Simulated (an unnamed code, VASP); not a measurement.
**BaSn2 in two plane-wave programs**

Aim: how closely do two programs agree when they are given the same cell, functional and k mesh? The cell comes out of the VASP series on this material, whose earlier steps may have relaxed, scaled or displaced it; both programs get it as it stands.

Program: the unnamed code. Level of theory: plane waves, with VASP 6.6.1 beside it; relaxation of cell and atoms at PBEsol with D3(BJ). Results are calculated unless marked as measured.

## (1) The structure

It takes space group P-3m1 (No. 164, trigonal). Conventional cell: a = 4.640 Å, b = 4.640 Å, c = 5.310 Å, α = 90.00°, β = 90.00°, γ = 120.00°. Nearest to Ba lie 6 Sn at 3.40 Å. Sn has 3 Sn at 2.90 Å and 3 Ba at 3.40 Å nearest. Farther neighbours are not listed.

## (2) VASP: relaxation of cell and atoms, PBEsol with D3(BJ)

The relaxed volume is the usual yardstick between codes: its relative difference is about their pressure difference at one cell divided by the bulk modulus.

Lines of VASP's logs that name or quote its potential files are left out.

The input, INCAR:

```
SYSTEM = BaSn2
PREC = Accurate
ENCUT = 450
EDIFF = 1E-06
NELM = 100
ISMEAR = 1
SIGMA = 0.15
LREAL = .FALSE.
ALGO = Normal
GGA = PS
IVDW = 12
NBANDS = 25
LORBIT = 11
LWAVE = .FALSE.
LCHARG = .FALSE.
KPAR = 2
IBRION = 2
NSW = 50
ISIF = 3
EDIFFG = -0.004
```

The input, POSCAR:

```
BaSn2
1.0
    4.6403345260      0.0000000000      0.0000000000
   -2.3201672630      4.0186475815      0.0000000000
    0.0000000000      0.0000000000      5.3099047809
Ba Sn
1 2
Direct
    0.0000000000      0.0000000000      0.5000000000
    0.3333333333      0.6666666667      0.1054589947
    0.6666666667      0.3333333333      0.8945410053
```

The input, KPOINTS:

```
Automatic mesh
0
Gamma
10 10 6
0 0 0
```

The projector-augmented-wave data sets are Ba_sv and Sn_d (PBE family, release 64).

The run is started by

```sh
mpirun -np 2 vasp_std
```

Numbers of over 12 decimals in the logs are rounded to 6 here.

The log of the run:

```text
[banner, memory and clock lines left out]
running    2 mpi-ranks, on    1 nodes
 distrk:  each k-point on    1 cores,    2 groups
 distr:  one band on    1 cores,    1 groups

 POSCAR found type information on POSCAR BaSn
 POSCAR found :  2 types and       3 ions
|                                                                             |
|               ----> ADVICE to this user running VASP <----                  |
|                                                                             |
|     You enforced a specific xc type in the INCAR file but a different       |
|     [... a line on the potential file left out ...]
|     I HOPE YOU KNOW WHAT YOU ARE DOING!                                     |
|                                                                             |

 LDA part: xc-table for (Slater+PW92), standard interpolation
 POSCAR, INCAR and KPOINTS ok, starting setup
 FFT: planning ... GRIDC
 FFT: planning ... GRID_SOFT
 FFT: planning ... GRID
 WAVECAR not read
 entering main loop
       N       E                     dE             d eps       ncg     rms          rms(c)
DAV:   1     0.341577595063E+03    0.34158E+03   -0.17680E+04  3625   0.182E+03
DAV:   2     0.282334357479E+02   -0.31334E+03   -0.30693E+03  3728   0.448E+02
DAV:   3    -0.111534309731E+02   -0.39387E+02   -0.38957E+02  5259   0.156E+02
DAV:   4    -0.125865384293E+02   -0.14331E+01   -0.14307E+01  4745   0.303E+01
DAV:   5    -0.126318906241E+02   -0.45352E-01   -0.45341E-01  5388   0.435E+00    0.499E+00
DAV:   6    -0.125061410746E+02    0.12575E+00   -0.16616E-01  4526   0.403E+00    0.281E+00
DAV:   7    -0.124691392571E+02    0.37002E-01   -0.16683E-01  5070   0.324E+00    0.438E-01
DAV:   8    -0.124683428536E+02    0.79640E-03   -0.18429E-02  4357   0.108E+00    0.166E-01
DAV:   9    -0.124684530797E+02   -0.11023E-03   -0.12250E-03  4824   0.248E-01    0.570E-02
DAV:  10    -0.124684651021E+02   -0.12022E-04   -0.11146E-04  5040   0.772E-02    0.115E-02
DAV:  11    -0.124684664788E+02   -0.13767E-05   -0.77005E-06  3466   0.182E-02    0.669E-03
DAV:  12    -0.124684655866E+02    0.89225E-06   -0.51181E-06  4031   0.147E-02
   1 F= -.13585434E+02 E0= -.13585716E+02  d E =-.135854E+02
[...]
2 F= -.13585439E+02 E0= -.13585721E+02  d E =-.432975E-05
[...]
3 F= -.13585441E+02 E0= -.13585724E+02  d E =-.681796E-05
 curvature:  -2.66 expect dE=-0.388E-04 dE for cont linesearch -0.492E-05
 ZBRENT: interpolating
 opt :   2.6950  next Energy=   -13.585443 (dE=-0.862E-05)
 bond charge predicted
       N       E                     dE             d eps       ncg     rms          rms(c)
DAV:   1    -0.124692592895E+02    0.30728E-03   -0.15282E-03  4268   0.397E-01    0.380E-02
DAV:   2    -0.124692208939E+02    0.38396E-04   -0.10897E-04  4431   0.135E-01    0.190E-02
DAV:   3    -0.124692088986E+02    0.11995E-04   -0.33055E-05  4704   0.712E-02    0.426E-03
DAV:   4    -0.124692094711E+02   -0.57257E-06   -0.44071E-06  3770   0.177E-02
   4 F= -.13585441E+02 E0= -.13585724E+02  d E =-.687014E-05
 curvature:  -0.98 expect dE=-0.233E-06 dE for cont linesearch -0.115E-06
 trial: gam=-0.11055 g(F)=  0.166E-06 g(S)=  0.727E-07 ort = 0.697E-06 (trialstep = 0.134E+01)
 search vector abs. value=  0.135E-06
 reached required accuracy - stopping structural energy minimisation
```

OUTCAR, selected parts (step 2):

```text
ion  position               nearest neighbor table
   1  0.000  0.000  0.500-   2 3.40   3 3.40   2 3.40   3 3.40   3 3.40   2 3.40   2 4.18   3 4.18
                             3 4.18   2 4.18   2 4.18   3 4.18
   2  0.333  0.667  0.105-   3 2.90   3 2.90   3 2.90   1 3.40   1 3.40   1 3.40   1 4.18   1 4.18
                             1 4.18
   3  0.667  0.333  0.895-   2 2.90   2 2.90   2 2.90   1 3.40   1 3.40   1 3.40   1 4.18   1 4.18
                             1 4.18

  LATTYP: Found a hexagonal cell.
 ALAT       =     4.6403345260
 C/A-ratio  =     1.1442935312

 Subroutine GETGRP returns: Found 12 space group operations
 (whereof 12 operations were pure point group operations)

The static configuration has the point symmetry D_3d.

 Found     72 irreducible k-points:

   k-points           NKPTS =     72   k-points in BZ     NKDIM =     72   number of bands    NBANDS=     25

   dimension x,y,z NGX =    32 NGY =   32 NGZ =   40
   dimension x,y,z NGXF=    64 NGYF=   64 NGZF=   80

   ENCUT  =  450.0 eV  33.07 Ry    5.75 a.u.   8.03  8.03  9.18*2*pi/ulx,y,z

   NELECT =      38.0000    total number of electrons

 k-points in reciprocal lattice and weights: Automatic mesh
   0.00000000  0.00000000  0.00000000       0.002
   0.10000000 -0.00000000  0.00000000       0.010
   0.20000000 -0.00000000  0.00000000       0.010
   0.30000000 -0.00000000  0.00000000       0.010
   0.40000000  0.00000000  0.00000000       0.010
   0.50000000 -0.00000000  0.00000000       0.005
   0.10000000  0.10000000  0.00000000       0.010
   0.20000000  0.10000000  0.00000000       0.020
   0.30000000  0.10000000  0.00000000       0.020
[...]
0.40000000  0.20000000  0.50000000       0.010
   0.30000000  0.30000000  0.50000000       0.010

 Edisp (eV)   -1.11588

 average (electrostatic) potential at core
       1 -34.5535       2-101.2105       3-101.2105

 E-fermi :   5.5559

 k-point     1 :       0.0000    0.0000    0.0000
  band No.  band energies     occupation
    ...
     15      -4.4210      2.00000
     16       1.8120      2.00000
     17       4.0915      2.00000
     18       4.0915      2.00000
     19       4.1827      2.00000
     20       5.9034     -0.00505
     21       7.7280     -0.00000
     22       7.7280     -0.00000
     23       8.3336     -0.00000
     24       8.5140     -0.00000
    ...

 k-point     2 :       0.1000   -0.0000    0.0000
  band No.  band energies     occupation
    ...
     15      -4.3068      2.00000
     16       1.4755      2.00000
     17       3.9760      2.00000
     18       4.0413      2.00000
     19       4.3013      2.00000
     20       6.2302     -0.00000
     21       7.0634     -0.00000
     22       7.5954     -0.00000
     23       8.3474     -0.00000
     24       8.5273     -0.00000
    ...

 k-point     3 :       0.2000   -0.0000    0.0000
  band No.  band energies     occupation
    ...
     15      -3.9829      2.00000
     16       0.7234      2.00000
     17       3.6275      2.00000
     18       3.9074      2.00000
     19       4.5915      2.00000
     20       6.2685     -0.00000
     21       7.1479     -0.00000
     22       7.3996     -0.00000
     23       7.8150     -0.00000
     24       8.6294      0.00000
    ...

 Edisp (eV)   -1.11623

  Total       0.00038     0.00038     0.00206     0.00000     0.00000     0.00000
  in kB       0.00617     0.00617     0.03326     0.00000     0.00000     0.00000
  external pressure =        0.02 kB  Pullay stress =        0.00 kB

  energy-cutoff  :      450.00
  volume of cell :       99.08
      direct lattice vectors                 reciprocal lattice vectors
     4.640257338  0.000000000  0.000000000     0.215505289  0.124422037  0.000000000
    -2.320128669  4.018580735 -0.000000000     0.000000000  0.248844074  0.000000000
     0.000000000  0.000000000  5.313506910    -0.000000000  0.000000000  0.188199624

 POSITION                                       TOTAL-FORCE (eV/Angst)
 -----------------------------------------------------------------------------------
      0.00000      0.00000      2.65675         0.000000      0.000000      0.000000
     -0.00000      2.67905      0.56017         0.000000     -0.000000     -0.001311
      2.32013      1.33953      4.75334        -0.000000      0.000000      0.001311
 -----------------------------------------------------------------------------------
    total drift:                               -0.000000      0.000000      0.000000

  FREE ENERGIE OF THE ION-ELECTRON SYSTEM (eV)
  ---------------------------------------------------
  free  energy   TOTEN  =       -13.5854411771 eV

  energy  without entropy=      -13.5862896402  energy(sigma->0) =      -13.58572400

 reached required accuracy - stopping structural energy minimisation

 total charge
# of ion       s       p       d       tot
------------------------------------------
    1        2.011   5.566   0.396   7.972
    2        1.195   1.199   9.955  12.349
    3        1.195   1.199   9.955  12.349
--------------------------------------------------
tot          4.401   7.964  20.306  32.671

[... 3 further parts left out ...]
```

CONTCAR:

```
BaSn2
   1.00000000000000
     4.6402573377400413    0.0000000000000000    0.0000000000000000
    -2.3201286688700207    4.0185807345060054   -0.0000000000000000
     0.0000000000000000    0.0000000000000000    5.3135069098596173
  Ba              Sn
     1     2
Direct
     0.0000000000000000    0.0000000000000000    0.5000000000000000
     0.3333333332999970    0.6666666667000030    0.1054233288193759
     0.6666666667000030    0.3333333332999970    0.8945766711806240
```

Harder data sets than Ba_sv exist (the GW ones), and pressures, volumes and forces can shift noticeably with them. Dispersion corrections of this kind ignore metallic screening and tend to overbind metals. The run keeps the 12 symmetry operations of its start, so it cannot find a distortion of lower symmetry.

## (3) the unnamed code: relaxation of cell and atoms, PBEsol with D3(BJ)

The unnamed code runs on its default PAW (the set named soft_2) files.

The same cell, functional, mesh and smearing now go to the unnamed code, which takes its cutoff from its data sets.

The input, input.yaml:

```yaml
crystal:
  lattice:
    - [4.640334526, 0.0, 0.0]
    - [-2.320167263, 4.0186475815, 0.0]
    - [0.0, 0.0, 5.3099047809]
  atoms:
    - { symbol: Ba, position: [0.0, 0.0, 0.5] }
    - { symbol: Sn, position: [0.3333333333, 0.6666666667, 0.1054589947] }
    - { symbol: Sn, position: [0.6666666667, 0.3333333333, 0.8945410053] }
hamiltonian:
  xc: pbesol
  pseudopotentials: { kind: paw }
  dispersion: d3bj
kpoints:
  mp_grid: { grid: [10, 10, 6] }
scf:
  occupations: { method: methfessel_paxton, width: 0.15 }
relax:
  f_tol: 0.01
  max_steps: 60
  cell: { stress_tol: 0.05 }
output:
  forces: true
  stress: true
```

The run is started by

```sh
dft run input.yaml --threads 4 --pin off --max-ram 9216MiB --backend cpu --events-out ev --progress --plain --runs-dir out
```

The log of the run:

```text
Engine: dft, aarch64-unknown-linux-gnu
Pseudopotentials: kind: paw
Pseudopotential: Ba, paw, valence charge 10, recommended cutoff 420 eV (normal), Ba.paw
Pseudopotential: Sn, paw, valence charge 14, recommended cutoff 420 eV (normal), Sn.paw
Functional definition: PBEsol
  exchange = pbesol_x
  correlation = pbesol_c
Crystal: 3 atoms, lattice volume = 99.018 Å³
Basis set: ecut = 420 eV, 1907 PW (Γ), exchange–correlation on 64×64×72 points (8 copies of the dense FFT grid, shifted against one another)
Bands: 23, of which v1, the nominal top of the filled ones, is band 19 counted from 1 (18 counted from 0)
Symmetry: 12 space group operations
Space group: P-3m1 (ITA 164), of the structure as read, at distance tolerance 4.6e-5 Å
k-points: 72 of 600
Non-local potential: Ba, projectors of the file, l = 0: 3, l = 1: 2, l = 2: 2, l = 3: 2
Non-local potential: Sn, projectors of the file, l = 0: 2, l = 1: 2, l = 2: 2, l = 3: 2
PAW form: soft (Blöchl's): semilocal exchange-correlation on the pseudo side does not see the compensation charge
PAW frozen core: Ba, regenerated for the run's functional, and the local potential with it (the file was generated under x = pbe(κ = 0.804, μ = 0.219515), c = pbe(β = 0.066725))
PAW frozen core: Sn, regenerated for the run's functional, and the local potential with it (the file was generated under x = pbe(κ = 0.804, μ = 0.219515), c = pbe(β = 0.066725))
PAW one-centre angular grid: Ba, 194 points (default); XC on 64 Gauss nodes
PAW one-centre angular grid: Sn, 590 points (default); XC on 64 Gauss nodes
Initial density: superposition of atomic densities (neutral atoms: chi_scale 0, normalization atom), corrected by the library's trained network
Initial wavefunctions: pseudopotential atomic-orbital guess
Functional: x = pbesol(κ = 0.804, μ = 0.123457), c = pbesol(β = 0.046)
SCF iter   1: F=—  HF=-17765.170014 eV  |F-HF|=—  |Δ(HF+E_count)|=         —  Δρ=2.64e-3  dr2=1.24e-2  ethr=1.77e-3  ⟨swp⟩=7.4  Hψ=8674  notcnv=0
preconditioner: auto → Resta (q_TF=auto, 2.326 Å⁻¹)  ε∞=2.7  [insulator: Δε(μ)=0.137 eV  Ē_g=17.162 eV  σ=0.150 eV  W_gap=0.60  n_scr=20 (ndim 8)  ℏωp=22.4 eV  f_vac=0.000  D(μ)=0.19/eV (n_scr^D=0)  ε∞_Penn≈2.7]
SCF iter   2: F=—  HF=-17765.164769 eV  |F-HF|=—  |Δ(HF+E_count)|=   5.24e-3  S|Δr|=    0.00e0  Δρ=1.44e-3  dr2=2.75e-3  ethr=3.26e-5  ⟨swp⟩=2.1  Hψ=2676  notcnv=0
SCF iter   3: F=—  HF=-17765.164320 eV  |F-HF|=—  |Δ(HF+E_count)|=   4.49e-4  S|Δr|=    0.00e0  Δρ=3.74e-4  dr2=1.44e-4  ethr=7.24e-6  ⟨swp⟩=2.0  Hψ=2956  notcnv=0
SCF iter   4: F=—  HF=-17765.164238 eV  |F-HF|=—  |Δ(HF+E_count)|=   8.24e-5  S|Δr|=    0.00e0  Δρ=1.19e-4  dr2=1.52e-5  ethr=3.79e-7  ⟨swp⟩=2.0  Hψ=2955  notcnv=0
SCF iter   5: F=—  HF=-17765.164240 eV  |F-HF|=—  |Δ(HF+E_count)|=   1.95e-6  S|Δr|=    0.00e0  Δρ=4.41e-5  dr2=2.34e-6  ethr=3.99e-8  ⟨swp⟩=2.1  Hψ=2018  notcnv=0
SCF iter   6: F=—  HF=-17765.164240 eV  |F-HF|=—  |Δ(HF+E_count)|=   1.22e-7  S|Δr|=    0.00e0  Δρ=1.12e-5  dr2=1.22e-7  ethr=6.16e-9  ⟨swp⟩=2.0  Hψ=1990  notcnv=0
SCF iter   7: F=-17765.164240 eV  HF=-17765.164240 eV  |F-HF|=4.08e-9  |Δ(HF+E_count)|=   2.51e-8  S|Δr|=    0.00e0  Δρ=2.23e-6  dr2=4.01e-9  ethr=2.63e-10  ⟨swp⟩=5.0  Hψ=6336  notcnv=0
SCF 1 converged in 7 iterations: F = -17765.164240 eV  dr2 = 4.01e-9
  greatest PAW one-centre occupation: 0.991 electrons in one spin orbital (limit 2), on the Sn atom at site 2 (counted from 0), in its partial waves of l = 2
relax step   1: F+E_penalty+E_count = -17765.16423991 eV  Δ(F+E_penalty+E_count) = +0.000e0 eV  max|allowed force component| = 2.783e-2 eV/Å  Δτ_max = 0.0000 Å  P = -0.308 GPa  Ω = 99.018 Å³  (7 SCF iters, dr2 threshold 1.00e-7 eV, accepted)
[...]
relax step   2: F+E_penalty+E_count = -17765.16499669 eV  Δ(F+E_penalty+E_count) = -7.568e-4 eV  max|allowed force component| = 3.134e-2 eV/Å  Δτ_max = 0.0077 Å  P = +0.053 GPa  Ω = 98.146 Å³  energy of the carried Pulay correction = +9.150e-5 eV  (4 SCF iters, dr2 threshold 2.41e-7 eV, accepted)
[...]
relax step   3: F+E_penalty+E_count = -17765.16519710 eV  Δ(F+E_penalty+E_count) = -2.004e-4 eV  max|allowed force component| = 3.458e-3 eV/Å  Δτ_max = 0.0040 Å  P = +0.006 GPa  Ω = 98.242 Å³  energy of the carried Pulay correction = +8.143e-5 eV  (4 SCF iters, dr2 threshold 6.14e-8 eV, accepted)
[...]
relax step   4: F+E_penalty+E_count = -17765.16511430 eV  Δ(F+E_penalty+E_count) = +8.280e-5 eV  max|allowed force component| = 3.465e-3 eV/Å  Δτ_max = 0.0000 Å  P = +0.006 GPa  Ω = 98.242 Å³  stress off target by 3.97e-2 GPa  SCF on the basis re-selected at this cell (its energy is not comparable with the rows above)  (5 SCF iters)
basis re-selected at this cell: Δ(F+E_penalty+E_count) = +8.280e-5 eV, ΔP = +0.000 GPa vs the last step (what re-selecting the basis moved, of the pressure what is left beyond the Pulay correction that the steps carried, after the strain that the cell walked since its last selection, with what the two solves' SCF thresholds leave and, on support functions, any second-order correction that the steps lacked; it is no m [...]
SCF converged after 5 iterations
Stability not checked: this state was not tested for a lower state beside it, because cold or Methfessel-Paxton smearing, or corrected tetrahedra, fill the levels in a way that the test cannot read (fill_not_monotonic; see scf.lower_state_search)
Free energy (F): -17765.165114 eV
Harris-Foulkes:  -17765.165114 eV  (|F-HF|=3.64e-12)
Internal energy: -17765.165689 eV  (E = F + TS)
E sigma→0 (E₀):  -17765.165258 eV
Entropy (-TS):   0.000575 eV (0.192 meV/atom)
Fermi energy:    9.841079 eV
--- Per-component energies (eV) ---
  E_band       = -232.514828
  E_kinetic    = 546.558653
  E_local      = -2431.779493  (includes V_loc(G=0)·N_el)
  E_nonlocal   = -2.365979
  E_hartree    = 1367.521060
  E_xc         = -926.731212
  E_vxc        = -331.481046  (∫ρ·V_xc dr)
  E_paw        = -13271.870703  (= ΣΔE_a)
  E_vpaw       = -748.489108  (= ΣTr[D̂ρ^β])
  E_aug_tail   = -0.000003  (compensation charges beyond the density's cutoff)
  E_ewald      = -3046.092657
  E_disp       = -1.126468  (pairwise vdW)
  E_core_change = 0.721113  (= ΣΔE_core)
  E_smearing   = 0.000575  (= −TS)
  E_closure    = -0.000000  (closes the sum)
  Σ components = -17765.165114   (vs F -17765.165114, Δ=0.00e0)
--- Forces (eV/Å), atoms counted from 1 ---
  atom   1  Ba    -0.00000000     0.00000000     0.00000000
  atom   2  Sn    -0.00000000    -0.00000000     0.00346502
  atom   3  Sn     0.00000000     0.00000000    -0.00346502
  max |Σ_I F_I| component: 6.94e-18 eV/Å
--- Stress (GPa, compression-positive) ---
        0.028230       0.000000       0.000000
        0.000000       0.028230      -0.000000
       -0.000000      -0.000000      -0.039694
  P = ⅓ Tr σ = 0.0056 GPa (0.056 kbar)
--- Relaxed structure (3 steps of the walk, 3 accepted, 1 SCFs on fresh bases) ---
  F+E_penalty+E_count = -17765.16511430 eV   max|allowed force component| = 3.465e-3 eV/Å   (the final SCF, on the basis selected at the relaxed cell)
  cell:  # Å, volume = 98.2419 Å³
    - [4.630283, 0.0, 0.0]
    - [-2.315142, 4.009943, 0]
    - [0.0, 0, 5.291160]
  atoms:
    - { symbol: Ba, position: [0, 0, 0.500000] }
    - { symbol: Sn, position: [0.333333, 0.666667, 0.106165] }
    - { symbol: Sn, position: [0.666667, 0.333333, 0.893835] }
```

The job ended after 9.3 s (4 threads of Arm Neoverse V1, shared host; peak memory 0.5 GiB).

## (4) Comparison

Known differences besides the PAW data sets themselves: both relaxations stop at a tolerance, which leaves soft axes loose, and VASP keeps its plane-wave basis; the cutoff is 420 eV in the unnamed code and 450 eV in VASP; the unnamed code makes its cores anew for this functional, VASP keeps those of its PBE data sets; VASP leaves aspherical gradient terms in its spheres out (LASPH is not set), the unnamed code keeps them; the unnamed code adds a Pulay correction to the stress that steers its cell, VASP none. Total energies have different zeros and are not compared.

Compared:

```
                                         quantity  unnamed  VASP  difference
                                      volume (Å³)   98.24  99.08     -0.85 %
edge a after relaxation, in the typed setting (Å)   4.630  4.640     -0.22 %
edge c after relaxation, in the typed setting (Å)   5.291  5.314     -0.42 %
```

The walks stopped with 0.01 GPa left in the unnamed code and 0.00 GPa in VASP; each walk ends within a tolerance, so the volume difference is uncertain by about these residues over the bulk modulus, most in soft cells.

## (5) Outcome

| Property | Result |
| --- | --- |
| difference in volume (relaxation of cell and atoms, PBEsol with D3(BJ)) | -0.85 % |

**Reading.** The difference in volume is -0.85 % (relaxation of cell and atoms, PBEsol with D3(BJ)), within the 1.2 % picked in this series as the mark of a large difference, as far as the stopping tolerances let one tell. How closely two codes agree says nothing of how well the functional describes the real material.

[Lines on the potential files, build, host, timing and source positions are cut from VASP's logs without a mark.]

[Logs are printed without paths, hosts, clocks, repeated set-up lines and the standing remarks that a program may print on its own settings, such as how far it seeks lower states.]

[Hosts, paths, dates, database ids (printed as entryN), source tags and the programs' standing remarks are cut or masked in the printed files.]
